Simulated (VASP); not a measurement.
# ScPt (Pm-3m) in VASP: notebook

The runs below take ScPt through single point, with PBEsol.

Everything below comes from runs of VASP 6.6.1. Logs are shortened: lines on timing, memory, paths and dates and some standing lists are left out, and cuts for length are marked.

### Step 1. The cell of the first run

Symmetry: Pm-3m, No. 221, cubic system. The conventional cell has a = 3.270 Å, b = 3.270 Å, c = 3.270 Å, α = 90.00°, β = 90.00°, γ = 90.00°. Sc (site symmetry m-3m) has 8 Pt at 2.83 Å and 6 Sc at 3.27 Å within 3.7 Å. Pt (site symmetry m-3m) has 8 Sc at 2.83 Å and 6 Pt at 3.27 Å within 3.7 Å.

### Step 2. Single point, PBEsol

Contents of INCAR:

```
SYSTEM = ScPt
  PREC = Accurate
  ENCUT = 520
  EDIFF = 1E-7
  ISMEAR = 1
  SIGMA = 0.1
  LREAL = .False.
  LASPH = .True.
  NELM = 100
  ALGO = Normal
  ISIF = 2
  LWAVE = .False.
  LCHARG = .False.
  GGA = PS
  NBANDS = 18
```

Contents of KPOINTS:

```
Automatic mesh
0
Gamma
  9 9 9
  0 0 0
```

Contents of POSCAR:

```
ScPt
1.0
    3.2700000000      0.0000000000      0.0000000000
    0.0000000000      3.2700000000      0.0000000000
    0.0000000000      0.0000000000      3.2700000000
Sc Pt
1 1
Direct
    0.5000000000      0.5000000000      0.5000000000
    0.0000000000      0.0000000000      0.0000000000
```

Potentials or basis: VASP PAW PBE potentials, release 64 (Sc_sv, Pt).

Started as:

```bash
> cat potpaw_PBE.64/Sc_sv/POTCAR potpaw_PBE.64/Pt/POTCAR > POTCAR
> mpirun -np 1 vasp_std > vasp.out
```

OUTCAR:

```text
SYSTEM = ScPt
   PREC = Accurate
   ENCUT = 520
   EDIFF = 1E-7
   ISMEAR = 1
   LREAL = .False.
   LASPH = .True.
   NELM = 100
   ISIF = 2
   GGA = PS

 ion  position               nearest neighbor table
   1  0.500  0.500  0.500-   2 2.83   2 2.83   2 2.83   2 2.83   2 2.83   2 2.83   2 2.83   2 2.83

   2  0.000  0.000  0.000-   1 2.83   1 2.83   1 2.83   1 2.83   1 2.83   1 2.83   1 2.83   1 2.83

  LATTYP: Found a simple cubic cell.
 ALAT       =     3.2700000000

  Lattice vectors:

 A1 = (   3.2700000000,   0.0000000000,   0.0000000000)
 A2 = (   0.0000000000,   3.2700000000,   0.0000000000)
 A3 = (   0.0000000000,   0.0000000000,   3.2700000000)

Analysis of symmetry for initial positions (statically):
=====================================================================
 Subroutine PRICEL returns:
 Original cell was already a primitive cell.

 Routine SETGRP: Setting up the symmetry group for a
 simple cubic supercell.

 Subroutine GETGRP returns: Found 48 space group operations
 (whereof 48 operations were pure point group operations)
 out of a pool of 48 trial point group operations.

The static configuration has the point symmetry O_h .

Analysis of symmetry for dynamics (positions and initial velocities):
=====================================================================
 Subroutine PRICEL returns:
 Original cell was already a primitive cell.

 Routine SETGRP: Setting up the symmetry group for a
 simple cubic supercell.

 Subroutine GETGRP returns: Found 48 space group operations
 (whereof 48 operations were pure point group operations)
 out of a pool of 48 trial point group operations.

The dynamic configuration has the point symmetry O_h .

 Subroutine INISYM returns: Found 48 space group operations
 (whereof 48 operations are pure point group operations),
 and found     1 'primitive' translations

----------------------------------------------------------------------------------------

                                     Primitive cell

  volume of cell :      34.9658

  direct lattice vectors                    reciprocal lattice vectors
     3.270000000  0.000000000  0.000000000     0.305810398  0.000000000  0.000000000
     0.000000000  3.270000000  0.000000000     0.000000000  0.305810398  0.000000000
     0.000000000  0.000000000  3.270000000     0.000000000  0.000000000  0.305810398

  length of vectors
     3.270000000  3.270000000  3.270000000     0.305810398  0.305810398  0.305810398

  position of ions in fractional coordinates (direct lattice)
     0.500000000  0.500000000  0.500000000
     0.000000000  0.000000000  0.000000000

  ion indices of the primitive-cell ions
   primitive index   ion index
                 1           1
                 2           2

----------------------------------------------------------------------------------------

 KPOINTS: Automatic mesh

Automatic generation of k-mesh.
 Grid dimensions read from file:
 generate k-points for:    9    9    9

 Generating k-lattice:

  Cartesian coordinates                     Fractional coordinates (reciprocal lattice)
     0.033978933  0.000000000  0.000000000     0.111111111  0.000000000  0.000000000
     0.000000000  0.033978933  0.000000000     0.000000000  0.111111111  0.000000000
     0.000000000  0.000000000  0.033978933     0.000000000  0.000000000  0.111111111

  Length of vectors
     0.033978933  0.033978933  0.033978933

  Shift w.r.t. Gamma in fractional coordinates (k-lattice)
     0.000000000  0.000000000  0.000000000

 Subroutine IBZKPT returns following result:
 ===========================================

 Found     35 irreducible k-points:

 Following reciprocal coordinates:
            Coordinates               Weight
  0.000000  0.000000  0.000000      1.000000
  0.111111  0.000000  0.000000      6.000000
  0.222222  0.000000  0.000000      6.000000
  0.333333  0.000000  0.000000      6.000000
  0.444444  0.000000  0.000000      6.000000
  0.111111  0.111111  0.000000     12.000000
[... 16 lines left out ...]
  0.333333  0.333333  0.111111     24.000000
  0.444444  0.333333  0.111111     48.000000
 [... further k-points ...]
   k-points           NKPTS =     35   k-points in BZ     NKDIM =     35   number of bands    NBANDS=     18
   number of dos      NEDOS =    301   number of ions     NIONS =      2
   total plane-waves  NPLWV =  13824
   dimension x,y,z NGX =    24 NGY =   24 NGZ =   24
   dimension x,y,z NGXF=    48 NGYF=   48 NGZF=   48
   ions per type =               1   1
   NGX,Y,Z   is equivalent  to a cutoff of  12.20, 12.20, 12.20 a.u.
   NGXF,Y,Z  is equivalent  to a cutoff of  24.40, 24.40, 24.40 a.u.
 SYSTEM =  ScPt
   PREC   = accura    normal or accurate (medium, high low for compatibility)
   ISTART =      0    job   : 0-new  1-cont  2-samecut
   ICHARG =      2    charge: 1-file 2-atom 10-const
   ISPIN  =      1    spin polarized calculation?
   LNONCOLLINEAR =      F non collinear calculations
   LSORBIT =      F    spin-orbit coupling
   LASPH  =      T    aspherical Exc in radial PAW
   ENCUT  =  520.0 eV  38.22 Ry    6.18 a.u.   6.08  6.08  6.08*2*pi/ulx,y,z
   NELM   =    100;   NELMIN=  2; NELMDL= -5     # of ELM steps
   EDIFF  = 0.1E-06   stopping-criterion for ELM
   LREAL  =      F    real-space projection
   EDIFFG = 0.1E-05   stopping-criterion for IOM
   NSW    =      0    number of steps for IOM
   IBRION =     -1    ionic relax: 0-MD 1-quasi-New 2-CG
   NFREE  =      0    steps in history (QN), initial steepest desc. (CG)
   ISIF   =      2    stress and relaxation
   ISYM   =      2    0-nonsym 1-usesym 2-fastsym
   POTIM  = 0.5000    time-step for ionic-motion
   TEBEG  =    0.0;   TEEND  =   0.0 temperature during run
   PSTRESS=    0.0 pullay stress
   NELECT =      21.0000    total number of electrons
   NUPDOWN=      -1.0000    fix difference up-down
   EMIN   =  10.00;   EMAX   =-10.00  energy-range for DOS
   EFERMI =   0.00;   METHOD = LEGACY
   ISMEAR =     1;   SIGMA  =   0.10  broadening in eV -4-tet -1-fermi 0-gaus
   EFERMI_NEDOS =   21; number of points for ismear=-14 and -15
   IALGO  =     38    algorithm
   IMIX   =      4    mixing-type and parameters
     AMIX     =   0.40;   BMIX     =  1.00
     AMIX_MAG =   1.60;   BMIX_MAG =  1.00
  volume/ion in A,a.u.               =      17.48       117.98
  Fermi-wavevector in a.u.,A,eV,Ry     =   1.381233  2.610151 25.957245  1.907804
  Thomas-Fermi vector in A             =   2.506036
   LORBIT       =      0    0 simple, 1 ext, 2 COOP (PROOUT), +10 PAW based schemes
   GGA     = PS    functional components
   LHFCALC =     F    Hartree Fock is set to
   AEXX    =    0.0000 exact exchange contribution
   IVDW    =     0    specifies the selected vdW correction
   LEPSILON=     F    determine dielectric tensor
   LRPA    =     F    only Hartree local field effects (RPA)
 non-spin polarized calculation
 Methfessel and Paxton  Order N= 1 SIGMA  =   0.10
  energy-cutoff  :      520.00
  volume of cell :       34.97
 maximum number of plane-waves:       956
   NGX = 13   NGY = 13   NGZ = 13

 number of electron      20.9999992 magnetization

 Free energy of the ion-electron system (eV)
  ---------------------------------------------------
  ext. energy  EPLUGINS =         0.00000000
  ---------------------------------------------------
  free energy    TOTEN  =       -15.97491847 eV

  energy without entropy =      -15.97462462  energy(sigma->0) =      -15.97482052

 E-fermi :   7.7142     XC(G=0): -12.1123

 val. band max:        7.7052682820   @ k =   0.4444   0.3333   0.0000
 cond. band min:       7.8022549254   @ k =   0.4444   0.4444   0.2222
 fundamental gap:      0.0969866434
 Fermi energy:         7.7142327361

 k-point     1 :       0.0000    0.0000    0.0000
  band No.  band energies     occupation
      1     -41.7068      2.00000
      2     -20.3266      2.00000
      3     -20.3266      2.00000
      4     -20.3266      2.00000
      5      -0.2448      2.00000
      6       2.6751      2.00000
[... 10 lines left out ...]
     17      15.1725      0.00000
     18      15.1725      0.00000

 k-point     2 :       0.1111    0.0000    0.0000
  band No.  band energies     occupation
      1     -41.7041      2.00000
      2     -20.3558      2.00000
      3     -20.3251      2.00000
      4     -20.3251      2.00000
      5      -0.0190      2.00000
      6       2.7564      2.00000
[... 10 lines left out ...]
     17      15.8959      0.00000
     18      15.8959      0.00000

 k-point     3 :       0.2222    0.0000    0.0000
  band No.  band energies     occupation
      1     -41.6973      2.00000
      2     -20.4291      2.00000
      3     -20.3215      2.00000
      4     -20.3215      2.00000
      5       0.6146      2.00000
      6       2.9798      2.00000
[... 10 lines left out ...]
     17      17.5079      0.00000
     18      17.5079      0.00000

 k-point     4 :       0.3333    0.0000    0.0000
  band No.  band energies     occupation
      1     -41.6896      2.00000
      2     -20.5112      2.00000
      3     -20.3173      2.00000
      4     -20.3173      2.00000
      5       1.4873      2.00000
      6       3.2743      2.00000
[... 10 lines left out ...]
     17      19.4702      0.00000
     18      19.4702      0.00000

 k-point     5 :       0.4444    0.0000    0.0000
  band No.  band energies     occupation
      1     -41.6845      2.00000
      2     -20.5642      2.00000
      3     -20.3146      2.00000
      4     -20.3146      2.00000
      5       2.1863      2.00000
      6       3.5004      2.00000
[... 10 lines left out ...]
     17      21.3951      0.00000
     18      21.5207      0.00000

 k-point     6 :       0.1111    0.1111    0.0000
  band No.  band energies     occupation
      1     -41.7015      2.00000
      2     -20.3577      2.00000
      3     -20.3501      2.00000
      4     -20.3235      2.00000
      5       0.1995      2.00000
      6       2.8589      2.00000
[... 10 lines left out ...]
     17      15.1320      0.00000
     18      16.4313      0.00000

 k-point     7 :       0.2222    0.1111    0.0000
  band No.  band energies     occupation
      1     -41.6948      2.00000
      2     -20.4262      2.00000
      3     -20.3484      2.00000
      4     -20.3194      2.00000
      5       0.8079      2.00000
      6       3.0732      2.00000
[... 10 lines left out ...]
     17      16.4217      0.00000
     18      17.7921      0.00000

 k-point     8 :       0.3333    0.1111    0.0000
  band No.  band energies     occupation
      1     -41.6872      2.00000
      2     -20.5067      2.00000
      3     -20.3431      2.00000
      4     -20.3148      2.00000
      5       1.6339      2.00000
      6       3.3463      2.00000
[... 10 lines left out ...]
     17      17.9826      0.00000
     18      19.5940      0.00000
[... 229 lines left out ...]
     17      18.6590      0.00000
     18      20.1114      0.00000

 k-point    20 :       0.2222    0.2222    0.1111
  band No.  band energies     occupation
      1     -41.6861      2.00000
      2     -20.4222      2.00000
      3     -20.4073      2.00000
      4     -20.3406      2.00000
      5       1.5314      2.00000
      6       3.3923      2.00000
[... 10 lines left out ...]
     17      15.1688      0.00000
     18      17.4716      0.00000

 k-point    21 :       0.3333    0.2222    0.1111
  band No.  band energies     occupation
      1     -41.6790      2.00000
      2     -20.4917      2.00000
      3     -20.4052      2.00000
      4     -20.3341      2.00000
      5       2.1761      2.00000
      6       3.4933      2.00000
[... 10 lines left out ...]
     17      15.9677      0.00000
     18      18.5944      0.00000

 k-point    22 :       0.4444    0.2222    0.1111
  band No.  band energies     occupation
      1     -41.6744      2.00000
      2     -20.5406      2.00000
      3     -20.3998      2.00000
      4     -20.3298      2.00000
      5       2.6507      2.00000
      6       3.3873      2.00000
[... 10 lines left out ...]
     17      16.8623      0.00000
     18      19.4808      0.00000

 k-point    23 :       0.3333    0.3333    0.1111
  band No.  band energies     occupation
      1     -41.6723      2.00000
      2     -20.4843      2.00000
      3     -20.4731      2.00000
      4     -20.3267      2.00000
      5       2.4917      2.00000
      6       3.2464      2.00000
[... 10 lines left out ...]
     17      15.0255      0.00000
     18      19.0103      0.00000

 k-point    24 :       0.4444    0.3333    0.1111
  band No.  band energies     occupation
      1     -41.6680      2.00000
      2     -20.5260      2.00000
      3     -20.4705      2.00000
      4     -20.3218      2.00000
      5       2.6672      2.00000
      6       2.9987      2.00000
[... 10 lines left out ...]
     17      15.2567      0.00000
     18      18.0119      0.00000

 [... further k-points ...]
[... 5 lines left out ...]
  --------------------------------------------------------------------------------------
  -------------------------------------------------------------------------------------
  Total       -0.2372242     -0.2372242     -0.2372242     -0.0000000      0.0000000     -0.0000000
  in kB      -10.8699176    -10.8699176    -10.8699176     -0.0000000      0.0000000     -0.0000000
  external PRESSURE =     -10.8699176 kB  Pullay stress =       0.0000000 kB

 VOLUME and BASIS-vectors are now :
 -----------------------------------------------------------------------------
  energy-cutoff  :      520.00
  volume of cell :       34.97
      direct lattice vectors                 reciprocal lattice vectors
     3.270000000  0.000000000  0.000000000     0.305810398  0.000000000  0.000000000
     0.000000000  3.270000000  0.000000000     0.000000000  0.305810398  0.000000000
     0.000000000  0.000000000  3.270000000     0.000000000  0.000000000  0.305810398

 POSITION                                       TOTAL-FORCE (eV/Angst)
 -----------------------------------------------------------------------------------
      1.63500      1.63500      1.63500         0.000000      0.000000      0.000000
      0.00000      0.00000      0.00000         0.000000      0.000000      0.000000
 -----------------------------------------------------------------------------------
    total drift:                                0.000000      0.000000     -0.000000

  FREE ENERGIE OF THE ION-ELECTRON SYSTEM (eV)
  ---------------------------------------------------
  free  energy   TOTEN  =       -15.9749184666 eV

  energy  without entropy=      -15.9746246154  energy(sigma->0) =      -15.97482052
```

Run time: 20 s. Hardware: 1 thread of Intel Xeon 8259CL, shared host; peak memory 0.15 GiB.

Results:

```yaml
Free_energy: -15.9749 eV
Pressure: -1.1 GPa
Band_gap_on_the_k_mesh: zero (an odd number of electrons rules out a gap without spin polarisation)
```

Levels at points of the mesh, in eV from the Fermi level:
```csv
k point,band 7,band 8,band 9,band 10,band 11,band 12,band 13,band 14
"(0.00, 0.00, 0.00)",-5.04,-2.64,-2.64,-2.64,1.65,1.65,3.67,3.67
```

Caveat: the PAW data sets were made with another functional, which shifts forces and pressure a little; spin-orbit coupling is left out, which moves the levels of the heavy elements.

(Part 1 of 2 ends here.)
